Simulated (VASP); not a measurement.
# Cu3Ni2Bi (P6/mmm) in VASP: notebook, part 2 of 3

VASP 6.6.1.

## 3. Single point, PBEsol

This run uses another cell than the first one, of 13.74 Å³/atom, 1.108 times its volume.

Contents of INCAR:

```
  PREC = Accurate
  ENCUT = 520
  EDIFF = 1E-6
  ISMEAR = 0
  SIGMA = 0.1
  LREAL = F
  LASPH = T
  NELM = 100
  ALGO = Fast
  ISIF = 2
  LWAVE = F
  LCHARG = T
  GGA = PS
  LELF = T
  LVHAR = T
  NBANDS = 43
```

Contents of KPOINTS:

```
regular mesh
0
Gamma
  6 6 6
```

Contents of POSCAR:

```
Cu3Ni2Bi
1.0
    4.8098932512      0.0000000000      0.0000000000
   -2.4049466256      4.1654897450      0.0000000000
    0.0000000000      0.0000000000      4.1147816142
Cu Bi Ni
3 1 2
Direct
    0.5000000000      0.0000000000      0.5000000000
    0.0000000000      0.5000000000      0.5000000000
    0.5000000000      0.5000000000      0.5000000000
    0.0000000000      0.0000000000      0.0000000000
    0.3333333333      0.6666666667      0.0000000000
    0.6666666667      0.3333333333      0.0000000000
```

Potentials or basis: VASP PAW PBE potentials, release 64 (Cu, Bi_d, Ni).

Launch:

```sh
cat potpaw_PBE.64/Cu/POTCAR potpaw_PBE.64/Bi_d/POTCAR potpaw_PBE.64/Ni/POTCAR > POTCAR
mpirun -np 1 vasp_std > vasp.out
```

OUTCAR:

```text
PREC = Accurate
   ENCUT = 520
   EDIFF = 1E-6
   ISMEAR = 0
   LREAL = F
   LASPH = T
   NELM = 100
   ISIF = 2
   GGA = PS

 ion  position               nearest neighbor table
   1  0.500  0.000  0.500-   2 2.40   3 2.40   3 2.40   2 2.40   5 2.48   6 2.48   5 2.48   6 2.48
                             4 3.16   4 3.16   4 3.16   4 3.16
   2  0.000  0.500  0.500-   1 2.40   1 2.40   3 2.40   3 2.40   5 2.48   6 2.48   5 2.48   6 2.48
                             4 3.16   4 3.16   4 3.16   4 3.16
   3  0.500  0.500  0.500-   1 2.40   1 2.40   2 2.40   2 2.40   5 2.48   6 2.48   5 2.48   6 2.48
                             4 3.16   4 3.16   4 3.16   4 3.16
   4  0.000  0.000  0.000-   5 2.78   6 2.78   5 2.78   6 2.78   6 2.78   5 2.78   2 3.16   3 3.16
                             2 3.16   2 3.16   2 3.16   3 3.16   3 3.16   3 3.16   1 3.16   1 3.16
   5  0.333  0.667  0.000-   1 2.48   1 2.48   2 2.48   2 2.48   3 2.48   3 2.48   6 2.78   4 2.78
                             6 2.78   4 2.78   4 2.78   6 2.78
   6  0.667  0.333  0.000-   1 2.48   1 2.48   2 2.48   2 2.48   3 2.48   3 2.48   5 2.78   5 2.78
                             4 2.78   4 2.78   4 2.78   5 2.78

  LATTYP: Found a hexagonal cell.
 ALAT       =     4.8098932512
 C/A-ratio  =     0.8554829389

  Lattice vectors:

 A1 = (   4.8098932512,   0.0000000000,   0.0000000000)
 A2 = (  -2.4049466256,   4.1654897450,   0.0000000000)
 A3 = (   0.0000000000,   0.0000000000,   4.1147816142)

Analysis of symmetry for initial positions (statically):
=====================================================================
 Subroutine PRICEL returns:
 Original cell was already a primitive cell.

 Routine SETGRP: Setting up the symmetry group for a
 hexagonal supercell.

 Subroutine GETGRP returns: Found 24 space group operations
 (whereof 24 operations were pure point group operations)
 out of a pool of 24 trial point group operations.

The static configuration has the point symmetry D_6h.

Analysis of symmetry for dynamics (positions and initial velocities):
=====================================================================
 Subroutine PRICEL returns:
 Original cell was already a primitive cell.

 Routine SETGRP: Setting up the symmetry group for a
 hexagonal supercell.

 Subroutine GETGRP returns: Found 24 space group operations
 (whereof 24 operations were pure point group operations)
 out of a pool of 24 trial point group operations.

The dynamic configuration has the point symmetry D_6h.

 Subroutine INISYM returns: Found 24 space group operations
 (whereof 24 operations are pure point group operations),
 and found     1 'primitive' translations

----------------------------------------------------------------------------------------

                                     Primitive cell

  volume of cell :      82.4420

  direct lattice vectors                    reciprocal lattice vectors
     4.809893251  0.000000000  0.000000000     0.207904822  0.120033905  0.000000000
    -2.404946626  4.165489745  0.000000000     0.000000000  0.240067810  0.000000000
     0.000000000  0.000000000  4.114781614     0.000000000  0.000000000  0.243026263

  length of vectors
     4.809893251  4.809893251  4.114781614     0.240067810  0.240067810  0.243026263

  position of ions in fractional coordinates (direct lattice)
     0.500000000  0.000000000  0.500000000
     0.000000000  0.500000000  0.500000000
     0.500000000  0.500000000  0.500000000
[... 42 lines left out ...]
  0.166667 -0.000000  0.000000      6.000000
  0.333333  0.000000  0.000000      6.000000
  0.500000  0.000000  0.000000      3.000000
  0.166667  0.166667  0.000000      6.000000
  0.333333  0.166667  0.000000     12.000000
[... 16 lines left out ...]
  0.166667 -0.000000  0.500000      6.000000
  0.333333  0.000000  0.500000      6.000000
 [... further k-points ...]
   k-points           NKPTS =     28   k-points in BZ     NKDIM =     28   number of bands    NBANDS=     43
   number of dos      NEDOS =    301   number of ions     NIONS =      6
   total plane-waves  NPLWV =  41472
   dimension x,y,z NGX =    36 NGY =   36 NGZ =   32
   dimension x,y,z NGXF=    72 NGYF=   72 NGZF=   64
   ions per type =               3   1   2
   NGX,Y,Z   is equivalent  to a cutoff of  12.44, 12.44, 12.93 a.u.
   NGXF,Y,Z  is equivalent  to a cutoff of  24.89, 24.89, 25.86 a.u.
 SYSTEM =  unknown system
   PREC   = accura    normal or accurate (medium, high low for compatibility)
   ISTART =      0    job   : 0-new  1-cont  2-samecut
   ICHARG =      2    charge: 1-file 2-atom 10-const
   ISPIN  =      1    spin polarized calculation?
   LNONCOLLINEAR =      F non collinear calculations
   LSORBIT =      F    spin-orbit coupling
   LASPH  =      T    aspherical Exc in radial PAW
   ENCUT  =  520.0 eV  38.22 Ry    6.18 a.u.   8.94  8.94  7.65*2*pi/ulx,y,z
   NELM   =    100;   NELMIN=  2; NELMDL= -5     # of ELM steps
   EDIFF  = 0.1E-05   stopping-criterion for ELM
   LREAL  =      F    real-space projection
   EDIFFG = 0.1E-04   stopping-criterion for IOM
   NSW    =      0    number of steps for IOM
   IBRION =     -1    ionic relax: 0-MD 1-quasi-New 2-CG
   NFREE  =      0    steps in history (QN), initial steepest desc. (CG)
   ISIF   =      2    stress and relaxation
   ISYM   =      2    0-nonsym 1-usesym 2-fastsym
   POTIM  = 0.5000    time-step for ionic-motion
   TEBEG  =    0.0;   TEEND  =   0.0 temperature during run
   PSTRESS=    0.0 pullay stress
   NELECT =      68.0000    total number of electrons
   NUPDOWN=      -1.0000    fix difference up-down
   EMIN   =  10.00;   EMAX   =-10.00  energy-range for DOS
   EFERMI =   0.00;   METHOD = LEGACY
   ISMEAR =     0;   SIGMA  =   0.10  broadening in eV -4-tet -1-fermi 0-gaus
   EFERMI_NEDOS =   21; number of points for ismear=-14 and -15
   IALGO  =     68    algorithm
   IMIX   =      4    mixing-type and parameters
     AMIX     =   0.40;   BMIX     =  1.00
     AMIX_MAG =   1.60;   BMIX_MAG =  1.00
  volume/ion in A,a.u.               =      13.74        92.72
  Fermi-wavevector in a.u.,A,eV,Ry     =   1.535306  2.901308 32.071183  2.357165
  Thomas-Fermi vector in A             =   2.642113
   LORBIT       =      0    0 simple, 1 ext, 2 COOP (PROOUT), +10 PAW based schemes
   GGA     = PS    functional components
   LHFCALC =     F    Hartree Fock is set to
   AEXX    =    0.0000 exact exchange contribution
   IVDW    =     0    specifies the selected vdW correction
   LEPSILON=     F    determine dielectric tensor
   LRPA    =     F    only Hartree local field effects (RPA)
 non-spin polarized calculation
 RMM-DIIS sequential band-by-band and
 Gauss-broadening in eV      SIGMA  =   0.10
  energy-cutoff  :      520.00
  volume of cell :       82.44
 maximum number of plane-waves:      2236
 NGX is ok and might be reduce to    36
   NGX = 17   NGY = 17   NGZ = 15

 number of electron      67.9999996 magnetization

 Free energy of the ion-electron system (eV)
  ---------------------------------------------------
  ext. energy  EPLUGINS =         0.00000000
  ---------------------------------------------------
  free energy    TOTEN  =       -28.77443140 eV

  energy without entropy =      -28.74647298  energy(sigma->0) =      -28.76045219

 E-fermi :   8.7423     XC(G=0): -12.5758

 val. band max:        8.7262803070   @ k =   0.5000   0.0000   0.3333
 cond. band min:       8.7668817295   @ k =   0.1667  -0.0000   0.5000
 fundamental gap:      0.0406014225
 Fermi energy:         8.7423424363

 k-point     1 :       0.0000    0.0000    0.0000
  band No.  band energies     occupation
      1     -14.1633      2.00000
      2     -14.0964      2.00000
      3     -14.0964      2.00000
      4     -14.0433      2.00000
      5     -14.0433      2.00000
      6      -3.7472      2.00000
[... 1093 lines left out ...]
     42      16.5859      0.00000
     43      17.9151      0.00000

 [... further k-points ...]
[... 5 lines left out ...]
  --------------------------------------------------------------------------------------
  -------------------------------------------------------------------------------------
  Total        0.1438860      0.1438860      0.3750876      0.0000000     -0.0000000      0.0000000
  in kB        2.7962820      2.7962820      7.2894537      0.0000000     -0.0000000      0.0000000
  external PRESSURE =       4.2940059 kB  Pullay stress =       0.0000000 kB

 VOLUME and BASIS-vectors are now :
 -----------------------------------------------------------------------------
  energy-cutoff  :      520.00
  volume of cell :       82.44
      direct lattice vectors                 reciprocal lattice vectors
     4.809893251  0.000000000  0.000000000     0.207904822  0.120033905  0.000000000
    -2.404946626  4.165489745  0.000000000     0.000000000  0.240067810  0.000000000
     0.000000000  0.000000000  4.114781614     0.000000000  0.000000000  0.243026263

 POSITION                                       TOTAL-FORCE (eV/Angst)
 -----------------------------------------------------------------------------------
      2.40495      0.00000      2.05739        -0.000000      0.000000      0.000000
     -1.20247      2.08274      2.05739        -0.000000      0.000000      0.000000
      1.20247      2.08274      2.05739        -0.000000      0.000000      0.000000
      0.00000      0.00000      0.00000        -0.000000      0.000000      0.000000
     -0.00000      2.77699      0.00000         0.000000      0.000000      0.000000
      2.40495      1.38850      0.00000        -0.000000      0.000000     -0.000000
 -----------------------------------------------------------------------------------
    total drift:                                0.000000      0.000000      0.000000

  FREE ENERGIE OF THE ION-ELECTRON SYSTEM (eV)
  ---------------------------------------------------
  free  energy   TOTEN  =       -28.7744313979 eV

  energy  without entropy=      -28.7464729809  energy(sigma->0) =      -28.76045219
```

OSZICAR:

```text
N       E                     dE             d eps       ncg     rms          rms(c)
DAV:   1     0.626504758476E+03    0.62650E+03   -0.30522E+04  2416   0.250E+03
DAV:   2     0.422258264123E+02   -0.58428E+03   -0.56768E+03  2408   0.502E+02
DAV:   3    -0.306706391106E+02   -0.72896E+02   -0.69074E+02  2477   0.210E+02
[... 10 lines left out ...]
RMM:  14    -0.287743860978E+02   -0.20100E-03   -0.22304E-03  3740   0.240E-01    0.246E-02
RMM:  15    -0.287744128921E+02   -0.26794E-04   -0.39515E-04  3578   0.150E-01    0.147E-02
RMM:  16    -0.287744275325E+02   -0.14640E-04   -0.17512E-04  3864   0.805E-02    0.988E-03
RMM:  17    -0.287744310410E+02   -0.35084E-05   -0.39409E-05  3748   0.329E-02    0.870E-03
RMM:  18    -0.287744309662E+02    0.74791E-07   -0.12097E-05  2733   0.266E-02    0.296E-03
RMM:  19    -0.287744313979E+02   -0.43173E-06   -0.61537E-06  2244   0.130E-02
   1 F= -.28774431E+02 E0= -.28760452E+02  d E =-.279584E-01
```

It took 57 s on 1 thread of Intel Xeon 6975P-C (Granite Rapids), shared host; peak memory 0.24 GiB.

Results:

| Item | Value |
| --- | --- |
| Free energy | -28.7744 eV |
| Pressure | 0.4 GPa |
| Band gap on the k mesh | zero (band 34 reaches 9.96 eV, above the bottom of band 35 at 8.12 eV) |

Stress tensor (GPa, compression positive):
```
0.28 0.00 0.00
0.00 0.28 0.00
0.00 0.00 0.73
```

Levels at points of the mesh, in eV from the Fermi level:
```tsv
k point	band 32	band 33	band 34	band 35	band 36	band 37
(0.00, 0.00, 0.00)	-0.47	-0.47	0.68	0.68	1.12	2.32
(0.50, 0.00, 0.00)	-0.59	-0.48	-0.11	1.52	2.35	2.83
(0.00, 0.00, 0.50)	-0.69	-0.48	0.32	2.06	2.06	2.32
(0.50, 0.00, 0.50)	-0.82	-0.73	-0.63	-0.62	-0.18	1.35
```

Caveat: the PAW data sets were made with another functional, which shifts forces and pressure a little; spin-orbit coupling is left out, which moves the levels of the heavy elements.

(Continued in part 3 of 3.)
